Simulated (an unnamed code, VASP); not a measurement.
# Cross-check of TlBr between VASP and the unnamed code

Wanted: the spread between two codes on one cell, functional and k mesh. The cell is taken from a series of runs on this material, whose earlier steps may have relaxed, scaled, displaced or heated it; both programs get it as it stands.

Program: the unnamed code. Level of theory: plane waves, with VASP 6.6.1 beside it; PBE with D4. Results are calculated unless marked as measured.

## (1) Set-up

Symmetry: Pm-3m, No. 221, cubic system. The conventional cell has a = 3.980 Å, b = 3.980 Å, c = 3.980 Å, α = 90.00°, β = 90.00°, γ = 90.00°. Nearest to Tl lie 8 Br at 3.45 Å. Br has 8 Tl at 3.45 Å nearest. Farther neighbours and most contacts between anions are not listed.

## (2) VASP: relaxation of cell and atoms, PBE with D4

The relaxed volume is the usual yardstick between codes: in a stiff, nearly cubic crystal its relative difference is about their pressure difference at one cell divided by the bulk modulus.

Lines of VASP's logs that name or quote its potential files are left out.

INCAR

```
  ALGO = Normal
  EDIFF = 1E-7
  EDIFFG = -0.005
  ENCUT = 600
  GGA = PE
  IBRION = 2
  ISIF = 3
  ISMEAR = 0
  IVDW = 13
  LASPH = True
  LCHARG = False
  LREAL = False
  LWAVE = False
  NELM = 60
  NSW = 80
  PREC = Accurate
  SIGMA = 0.02
```

POSCAR

```
TlBr
1.0
    3.9800000000      0.0000000000      0.0000000000
    0.0000000000      3.9800000000      0.0000000000
    0.0000000000      0.0000000000      3.9800000000
Tl Br
1 1
Direct
    0.0000000000      0.0000000000      0.0000000000
    0.5000000000      0.5000000000      0.5000000000
```

KPOINTS

```
k-points
0
Gamma
  6 6 6
```

Potentials, in the order of the species: Tl_d and Br (PBE family, release 64).

Command:

```console
> mpirun -np 1 vasp_std > vasp.out
```

Numbers of over 12 decimals in the logs are rounded to 6 here.

The program printed:

```text
[banner, memory and clock lines left out]
POSCAR found type information on POSCAR TlBr
 POSCAR found :  2 types and       2 ions
 LDA part: xc-table for (Slater+PW92), standard interpolation
 POSCAR, INCAR and KPOINTS ok, starting setup
 FFT: planning ... GRIDC
 FFT: planning ... GRID_SOFT
 FFT: planning ... GRID
 WAVECAR not read
 entering main loop
N       E                     dE             d eps       ncg     rms          rms(c)
DAV:   1     0.106251838829E+03    0.10625E+03   -0.10775E+04   560   0.140E+03
DAV:   2    -0.160889270283E+01   -0.10786E+03   -0.10496E+03   704   0.266E+02
DAV:   3    -0.577453271857E+01   -0.41656E+01   -0.41598E+01   590   0.460E+01
DAV:   4    -0.579892746936E+01   -0.24395E-01   -0.24393E-01   674   0.428E+00
DAV:   5    -0.579915669758E+01   -0.22923E-03   -0.22923E-03   656   0.411E-01    0.278E+00
DAV:   6    -0.555646132223E+01    0.24270E+00   -0.42436E-01   640   0.363E+00    0.163E+00
DAV:   7    -0.553138215032E+01    0.25079E-01   -0.13596E-01   572   0.182E+00    0.861E-01
DAV:   8    -0.553213139440E+01   -0.74924E-03   -0.16262E-02   602   0.958E-01    0.133E-01
DAV:   9    -0.553197621359E+01    0.15518E-03   -0.11467E-03   658   0.208E-01    0.711E-02
DAV:  10    -0.553210446923E+01   -0.12826E-03   -0.29411E-04   572   0.104E-01    0.178E-02
DAV:  11    -0.553210301302E+01    0.14562E-05   -0.37676E-05   602   0.469E-02    0.590E-03
DAV:  12    -0.553210344061E+01   -0.42759E-06   -0.34775E-06   590   0.114E-02    0.167E-03
DAV:  13    -0.553210349015E+01   -0.49534E-07   -0.21603E-07   594   0.322E-03
   1 F= -.62111878E+01 E0= -.62111878E+01  d E =-.621119E+01
[... from here on, the cycles between the ionic steps are left out ...]
   2 F= -.62838859E+01 E0= -.62838859E+01  d E =-.726981E-01
   3 F= -.60147445E+01 E0= -.60147445E+01  d E =0.196443E+00
   4 F= -.61754373E+01 E0= -.61754373E+01  d E =0.357505E-01
   5 F= -.62958010E+01 E0= -.62958010E+01  d E =-.846131E-01
   6 F= -.63359459E+01 E0= -.63359459E+01  d E =-.124758E+00
   7 F= -.63336736E+01 E0= -.63336736E+01  d E =-.122486E+00
   8 F= -.63378527E+01 E0= -.63378527E+01  d E =-.126665E+00
   9 F= -.63379633E+01 E0= -.63379633E+01  d E =-.126776E+00
  10 F= -.63379686E+01 E0= -.63379686E+01  d E =-.523539E-05
       N       E                     dE             d eps       ncg     rms          rms(c)
DAV:   1    -0.553220868311E+01    0.11936E-03   -0.38218E-04   560   0.162E-01    0.254E-02
DAV:   2    -0.553219209898E+01    0.16584E-04   -0.34757E-05   560   0.448E-02    0.805E-03
DAV:   3    -0.553218948471E+01    0.26143E-05   -0.92982E-06   560   0.238E-02    0.582E-03
DAV:   4    -0.553218892874E+01    0.55597E-06   -0.23192E-07   566   0.354E-03    0.597E-04
DAV:   5    -0.553218891511E+01    0.13635E-07   -0.52390E-08   280   0.170E-03
  11 F= -.63379742E+01 E0= -.63379742E+01  d E =-.108823E-04
[... lines that VASP prints between these steps are left out, but for these:]
 ZBRENT: can't locate minimum, use default step
 ZBRENT: interpolating
 ZBRENT: bisectioning
 ZBRENT: bisectioning
 ZBRENT: interpolating
 ZBRENT: interpolating
 ZBRENT: interpolating
 ZBRENT: accuracy reached
 reached required accuracy - stopping structural energy minimisation
```

Parts of OUTCAR (step 2):

```text
 ion  position               nearest neighbor table
   1  0.000  0.000  0.000-   2 3.45   2 3.45   2 3.45   2 3.45   2 3.45   2 3.45   2 3.45   2 3.45

   2  0.500  0.500  0.500-   1 3.45   1 3.45   1 3.45   1 3.45   1 3.45   1 3.45   1 3.45   1 3.45

----------------------------------------------------------------------------------------

  volume of cell :      63.0448

  direct lattice vectors                    reciprocal lattice vectors
     3.980000000  0.000000000  0.000000000     0.251256281  0.000000000  0.000000000
     0.000000000  3.980000000  0.000000000     0.000000000  0.251256281  0.000000000
     0.000000000  0.000000000  3.980000000     0.000000000  0.000000000  0.251256281

 Following reciprocal coordinates:
            Coordinates               Weight
  0.000000  0.000000  0.000000      1.000000
  0.166667  0.000000  0.000000      6.000000
  0.333333  0.000000  0.000000      6.000000
  0.500000  0.000000  0.000000      3.000000
  0.166667  0.166667  0.000000     12.000000
  0.333333  0.166667  0.000000     24.000000
  0.500000  0.166667  0.000000     12.000000
  0.333333  0.333333  0.000000     12.000000
  0.500000  0.333333  0.000000     12.000000
  0.500000  0.500000  0.000000      3.000000
  0.166667  0.166667  0.166667      8.000000
  0.333333  0.166667  0.166667     24.000000
  0.500000  0.166667  0.166667     12.000000
  0.333333  0.333333  0.166667     24.000000
  0.500000  0.333333  0.166667     24.000000
  0.500000  0.500000  0.166667      6.000000
  0.333333  0.333333  0.333333      8.000000
  0.500000  0.333333  0.333333     12.000000
  0.500000  0.500000  0.333333      6.000000
  0.500000  0.500000  0.500000      1.000000
   k-points           NKPTS =     20   k-points in BZ     NKDIM =     20   number of bands    NBANDS=     14
   number of dos      NEDOS =    301   number of ions     NIONS =      2
   total plane-waves  NPLWV =  32768
   dimension x,y,z NGX =    32 NGY =   32 NGZ =   32
   dimension x,y,z NGXF=    64 NGYF=   64 NGZF=   64
   ions per type =               1   1
[...]
1     -11.6781      2.00000
      2      -8.6374      2.00000
      3      -8.5696      2.00000
      4      -8.5655      2.00000
      5      -8.5552      2.00000
      6      -8.5376      2.00000
      7      -3.4573      2.00000
      8       0.2011      2.00000
      9       0.8329      2.00000
     10       0.8560      2.00000
     11       4.1243      0.00000
     12       6.5960      0.00000
     13       7.2742      0.00000
     14       9.9854      0.00000

 k-point     8 :       0.3333    0.3333    0.0000
  band No.  band energies     occupation
      1     -11.6629      2.00000
      2      -8.6204      2.00000
      3      -8.5574      2.00000
      4      -8.5549      2.00000
      5      -8.5542      2.00000
      6      -8.5433      2.00000
      7      -3.0504      2.00000
      8      -0.6384      2.00000
      9       0.4758      2.00000
     10       0.8317      2.00000
     11       5.0558      0.00000
     12       6.2734      0.00000
     13       7.7337      0.00000
     14      10.0592      0.00000

 k-point     9 :       0.5000    0.3333    0.0000
  band No.  band energies     occupation
      1     -11.6364      2.00000
      2      -8.6151      2.00000
      3      -8.5647      2.00000
      4      -8.5541      2.00000
      5      -8.5503      2.00000
      6      -8.5217      2.00000
      7      -2.8664      2.00000
      8      -0.6187      2.00000
      9      -0.1668      2.00000
     10       0.8751      2.00000
     11       5.3278      0.00000
     12       6.1468      0.00000
     13       7.8836      0.00000
     14       9.7134      0.00000

 k-point    10 :       0.5000    0.5000    0.0000
  band No.  band energies     occupation
      1     -11.6154      2.00000
      2      -8.6081      2.00000
      3      -8.5622      2.00000
      4      -8.5622      2.00000
      5      -8.5418      2.00000
      6      -8.5009      2.00000
      7      -2.3064      2.00000
      8      -0.9424      2.00000
      9      -0.9424      2.00000
     10       0.8966      2.00000
     11       6.0282      0.00000
     12       6.0282      0.00000
     13       8.3188      0.00000
     14       9.0141      0.00000

------------------------ aborting loop because EDIFF is reached ----------------------------------------

  DFT-D4 for vdW energy calculation

  Edisp (eV):   -0.80579

  FORCE on cell =-STRESS in cart. coord.  units (eV):
  Direction    XX          YY          ZZ          XY          YZ          ZX
  --------------------------------------------------------------------------------------
  augment    93.61279    93.61279    93.61279     0.00000    -0.00000     0.00000
  -------------------------------------------------------------------------------------
  Total       0.00298     0.00298     0.00298    -0.00000    -0.00000    -0.00000
  in kB       0.06786     0.06786     0.06786    -0.00000    -0.00000    -0.00000
  external pressure =        0.07 kB  Pullay stress =        0.00 kB

 VOLUME and BASIS-vectors are now :
 -----------------------------------------------------------------------------
  energy-cutoff  :      600.00
  volume of cell :       70.42
      direct lattice vectors                 reciprocal lattice vectors
     4.129551180  0.000000000 -0.000000000     0.242157067 -0.000000000  0.000000000
     0.000000000  4.129551180  0.000000000    -0.000000000  0.242157067  0.000000000
    -0.000000000 -0.000000000  4.129551180     0.000000000 -0.000000000  0.242157067

 POSITION                                       TOTAL-FORCE (eV/Angst)
 -----------------------------------------------------------------------------------
      0.00000      0.00000      0.00000        -0.000000      0.000000      0.000000
      2.06478      2.06478      2.06478         0.000000     -0.000000      0.000000
 -----------------------------------------------------------------------------------
    total drift:                                0.000000      0.000000     -0.000000

  FREE ENERGIE OF THE ION-ELECTRON SYSTEM (eV)
  ---------------------------------------------------
  free  energy   TOTEN  =        -6.3379742113 eV

  energy  without entropy=       -6.3379742113  energy(sigma->0) =       -6.33797421

 reached required accuracy - stopping structural energy minimisation

[... 10 further parts left out ...]
```

CONTCAR:

```
TlBr
   1.00000000000000
     4.1295511800841247    0.0000000000000000   -0.0000000000000000
     0.0000000000000000    4.1295511800841247    0.0000000000000000
    -0.0000000000000000   -0.0000000000000000    4.1295511800841247
  Tl              Br
     1     1
Direct
     0.0000000000000000    0.0000000000000000    0.0000000000000000
     0.5000000000000000    0.5000000000000000    0.5000000000000000
```

## (3) the unnamed code: relaxation of cell and atoms, PBE with D4

The unnamed code runs on its default PAW (the set named soft_2) files.

The same cell, functional, mesh and smearing now go to the unnamed code, which takes its cutoff from its data sets.

input.yaml

```yaml
crystal:
  lattice:
    - [3.98, 0.0, 0.0]
    - [0.0, 3.98, 0.0]
    - [0.0, 0.0, 3.98]
  atoms:
    - { symbol: Tl, position: [0.0, 0.0, 0.0] }
    - { symbol: Br, position: [0.5, 0.5, 0.5] }
kpoints:
  mp_grid: { grid: [6, 6, 6] }
hamiltonian:
  xc: pbe
  dispersion: d4
scf:
  occupations: { method: gaussian, width: 0.02 }
output:
  forces: true
  stress: true
  eigenvalues: true
relax:
  adjacent_minimum: "off"
  f_tol: 0.005
  max_steps: 60
  cell: { stress_tol: 0.03 }
```

Command:

```console
> dft run input.yaml --threads 4 --pin off --max-ram 8192MiB --backend cpu --events-out ev --progress --plain --runs-dir out
```

The program printed:

```text
Engine: dft, x86_64-unknown-linux-gnu
Pseudopotentials: kind: paw
Pseudopotential: Tl, paw, valence charge 13, recommended cutoff 420 eV (normal), Tl.paw
Pseudopotential: Br, paw, valence charge 7, recommended cutoff 420 eV (normal), Br.paw
Functional definition: PBE
  parameter kappa = 0.804
  parameter beta = 0.066725
  exchange = pbe_x(kappa = kappa, mu = beta*pi^2/3)
  correlation = pbe_c(beta = beta)
Crystal: 2 atoms, lattice volume = 63.045 Å³
Basis set: ecut = 420 eV, 1237 PW (Γ), exchange–correlation on 54×54×54 points (8 copies of the dense FFT grid, shifted against one another)
Bands: 14, of which v1, the nominal top of the filled ones, is band 10 counted from 1 (9 counted from 0)
Symmetry: 48 space group operations
Space group: Pm-3m (ITA 221), of the structure as read, at distance tolerance 4.0e-5 Å
k-points: 20 of 216
Non-local potential: Tl, projectors of the file, l = 0: 2, l = 1: 2, l = 2: 2, l = 3: 1
Non-local potential: Br, projectors of the file, l = 0: 2, l = 1: 2, l = 2: 2
PAW form: soft (Blöchl's): semilocal exchange-correlation on the pseudo side does not see the compensation charge
PAW one-centre angular grid: Tl, 590 points (default); XC on 64 Gauss nodes
PAW one-centre angular grid: Br, 110 points (default); XC on 64 Gauss nodes
Initial density: superposition of atomic densities (neutral atoms: chi_scale 0, normalization atom), corrected by the library's trained network
Initial wavefunctions: pseudopotential atomic-orbital guess
Functional: x = pbe(κ = 0.804, μ = 0.219515), c = pbe(β = 0.066725)
SCF iter   1: F=—  HF=-14229.673627 eV  |F-HF|=—  |Δ(HF+E_count)|=         —  Δρ=5.43e-4  dr2=2.88e-4  ethr=1.77e-3  ⟨swp⟩=6.9  Hψ=1637  notcnv=0
preconditioner: auto → Resta (q_TF=auto, 2.253 Å⁻¹)  ε∞=3.6  [insulator: Δε(μ)=1.850 eV  Ē_g=13.033 eV  σ=0.020 eV  W_gap=1.00  n_scr=18 (ndim 8)  ℏωp=20.9 eV  f_vac=0.000  D(μ)=0.00/eV (n_scr^D=0)  ε∞_Penn≈3.6]
SCF iter   2: F=—  HF=-14229.672992 eV  |F-HF|=—  |Δ(HF+E_count)|=   6.36e-4  Δρ=6.33e-4  dr2=5.39e-4  ethr=1.44e-6  ⟨swp⟩=3.1  Hψ=849  notcnv=0
SCF iter   3: F=—  HF=-14229.672915 eV  |F-HF|=—  |Δ(HF+E_count)|=   7.64e-5  Δρ=4.48e-4  dr2=2.75e-4  ethr=1.44e-6  ⟨swp⟩=1.0  Hψ=280  notcnv=0
SCF iter   4: F=—  HF=-14229.672860 eV  |F-HF|=—  |Δ(HF+E_count)|=   5.51e-5  Δρ=3.52e-4  dr2=1.61e-4  ethr=1.38e-6  ⟨swp⟩=1.0  Hψ=280  notcnv=0
SCF iter   5: F=—  HF=-14229.672854 eV  |F-HF|=—  |Δ(HF+E_count)|=   5.85e-6  Δρ=9.75e-5  dr2=1.07e-5  ethr=8.05e-7  ⟨swp⟩=2.0  Hψ=344  notcnv=0
SCF iter   6: F=—  HF=-14229.672878 eV  |F-HF|=—  |Δ(HF+E_count)|=   2.35e-5  Δρ=1.91e-4  dr2=4.99e-5  ethr=5.35e-8  ⟨swp⟩=2.0  Hψ=480  notcnv=0
SCF iter   7: F=—  HF=-14229.672877 eV  |F-HF|=—  |Δ(HF+E_count)|=   1.03e-6  Δρ=1.83e-4  dr2=4.54e-5  ethr=5.35e-8  ⟨swp⟩=1.0  Hψ=280  notcnv=0
SCF iter   8: F=—  HF=-14229.672872 eV  |F-HF|=—  |Δ(HF+E_count)|=   4.48e-6  Δρ=1.51e-4  dr2=3.10e-5  ethr=5.35e-8  ⟨swp⟩=1.0  Hψ=280  notcnv=0
SCF iter   9: F=—  HF=-14229.672866 eV  |F-HF|=—  |Δ(HF+E_count)|=   6.66e-6  Δρ=8.18e-5  dr2=9.13e-6  ethr=5.35e-8  ⟨swp⟩=2.0  Hψ=337  notcnv=0
SCF iter  10: F=-14229.672863 eV  HF=-14229.672863 eV  |F-HF|=4.07e-9  |Δ(HF+E_count)|=   2.74e-6  Δρ=1.97e-6  dr2=1.67e-9  ethr=5.00e-10  ⟨swp⟩=4.8  Hψ=1581  notcnv=0
WARN: dispersion: an atom stands within reach of a switch of its C6 between two reference coordination numbers of its element: through that C6 alone, e_disp changes by 0.025 eV or more while the distances to its neighbours run over a stretch of 0.05 Å that contains this geometry (sites counted from 0 in the run's list of atoms or, in a supercell that it derives, in that cell's: here a list of 2) — site 0 (Tl): coordination number 2.025 (about 1.58 to 2.47 with every neighbour 0.05 Å farther or nearer), switch near 2.190 between the references 1.735 (weight 0.86) and 2.645 (weight 0.14), e_disp changing by some 0.07 eV. [rest of the remark cut]
SCF 1 converged in 10 iterations: F = -14229.672863 eV  dr2 = 1.67e-9
  greatest PAW one-centre occupation: 0.967 electrons in one spin orbital (limit 2), on the Tl atom at site 0 (counted from 0), in its partial waves of l = 2
relax step   1: F+E_penalty+E_count = -14229.67286288 eV  Δ(F+E_penalty+E_count) = +0.000e0 eV  max|allowed force component| = 4.930e-29 eV/Å  Δτ_max = 0.0000 Å  P = +2.881 GPa  Ω = 63.045 Å³  (10 SCF iters, dr2 threshold 1.00e-7 eV, accepted)
[...]
relax step   8: F+E_penalty+E_count = -14229.80041823 eV  Δ(F+E_penalty+E_count) = -2.838e-6 eV  max|allowed force component| = 2.498e-30 eV/Å  Δτ_max = 0.0000 Å  P = -0.000 GPa  Ω = 70.433 Å³  energy of the carried Pulay correction = +1.609e-6 eV  (3 SCF iters, dr2 threshold 2.71e-9 eV, accepted)
[...]
relax step   9: F+E_penalty+E_count = -14229.80041823 eV  Δ(F+E_penalty+E_count) = -1.273e-10 eV  max|allowed force component| = 2.662e-30 eV/Å  Δτ_max = 0.0000 Å  P = -0.000 GPa  Ω = 70.433 Å³  stress off target by 1.42e-4 GPa  SCF on the basis re-selected at this cell (its energy is not comparable with the rows above)  (8 SCF iters)
basis re-selected at this cell: Δ(F+E_penalty+E_count) = -1.273e-10 eV, ΔP = +0.000 GPa vs the last step (what re-selecting the basis moved, of the pressure what is left beyond the Pulay correction that the steps carried, after the strain that the cell walked since its last selection, with what the two solves' SCF thresholds leave and, on support functions, any second-order correction that the steps lacked; it is no  [...]
SCF converged after 8 iterations
Free energy (F): -14229.800418 eV
Harris-Foulkes:  -14229.800418 eV  (|F-HF|=5.46e-12)
Internal energy: -14229.800418 eV  (E = F + TS)
E sigma→0 (E₀):  -14229.800418 eV
Fermi energy:    4.814885 eV
--- Per-component energies (eV) ---
  E_band       = -63.844790
  E_kinetic    = 463.344016
  E_local      = -1298.513011  (includes V_loc(G=0)·N_el)
  E_nonlocal   = 387.961269
  E_hartree    = 454.408595
  E_xc         = -494.866737
  E_vxc        = -244.740444  (∫ρ·V_xc dr)
  E_paw        = -12408.532146  (= ΣΔE_a)
  E_vpaw       = -280.713813  (= ΣTr[D̂ρ^β])
  E_aug_tail   = 0.000033  (compensation charges beyond the density's cutoff)
  E_ewald      = -1332.796170
  E_disp       = -0.806266  (pairwise vdW)
  E_smearing   = -0.000000  (= −TS)
  E_closure    = 0.000000  (closes the sum)
  Σ components = -14229.800418   (vs F -14229.800418, Δ=0.00e0)
--- Forces (eV/Å), atoms counted from 1 ---
  atom   1  Tl    -0.00000000    -0.00000000     0.00000000
  atom   2  Br     0.00000000     0.00000000     0.00000000
  max |Σ_I F_I| component: 5.19e-30 eV/Å
--- Stress (GPa, compression-positive) ---
       -0.000142      -0.000000      -0.000000
       -0.000000      -0.000142       0.000000
       -0.000000       0.000000      -0.000142
  P = ⅓ Tr σ = -0.0001 GPa (-0.001 kbar)
--- Band table (eV; the first three rows and the last of 20) ---
  k-point 0: bands = [... 6 lower, -0.6497, 2.8962, 2.8962, 2.8962, 10.6028, 10.6028, 10.6028, 11.0355]
  k-point 1: bands = [... 6 lower, -0.7779, 2.9787, 2.9874, 2.9874, 8.8285, 10.3325, 10.3325, 11.2127]
  k-point 2: bands = [... 6 lower, -1.0456, 3.1832, 3.1832, 3.3510, 6.8607, 9.7860, 9.7860, 11.7025]
  k-point 19: bands = [... 6 lower, 0.9480, 2.3470, 2.3470, 2.3470, 6.2953, 6.2953, 6.2953, 15.9399]
--- Relaxed structure (7 steps of the walk, 6 accepted, 2 SCFs on fresh bases) ---
  F+E_penalty+E_count = -14229.80041823 eV   max|allowed force component| = 2.662e-30 eV/Å   (the final SCF, on the basis selected at the relaxed cell)
  cell:  # Å, volume = 70.4333 Å³
    - [4.129771, 0, 0]
    - [0, 4.129771, 0]
    - [0, 0, 4.129771]
  atoms:
    - { symbol: Tl, position: [0, 0, 0] }
    - { symbol: Br, position: [0.5, 0.5, 0.5] }
```

Elapsed: 3.8 s, on 4 threads of Intel Xeon Platinum 8559C (Emerald Rapids), shared host; peak memory 0.42 GiB.

## (4) Comparison

Known differences besides the potentials themselves: the cutoff is 420 eV in the unnamed code and 600 eV in VASP; the unnamed code adds a Pulay correction to the stress that steers its cell, VASP none. Total energies have different zeros and are not compared.

Both answers:

| quantity | unnamed code | VASP | difference |
| --- | --- | --- | --- |
| volume (Å³) | 70.43 | 70.42 | +0.02 % |
| edge a after relaxation, in the typed setting (Å) | 4.130 | 4.130 | +0.00 % |

## (5) Outcome

- difference in volume (relaxation of cell and atoms, PBE with D4): 0.016 %

In words: The difference in volume is 0.016 % (relaxation of cell and atoms, PBE with D4), within the 1.2 % picked in this series as the mark of a large difference, as far as the stopping tolerances let one tell. How closely two codes agree says nothing of how well the functional describes the real material.

[Lines on the potential files, build, host, timing and source positions are cut from VASP's logs without a mark.]

[Logs are printed without paths, hosts, clocks, repeated set-up lines and the standing remarks that a program may print on its own settings, such as how far it seeks lower states.]

[Hosts, paths, dates, database ids (printed as entryN), source tags and the programs' standing remarks are cut or masked in the printed files.]

[VASP runs that did not converge can be left out without a line of their own.]
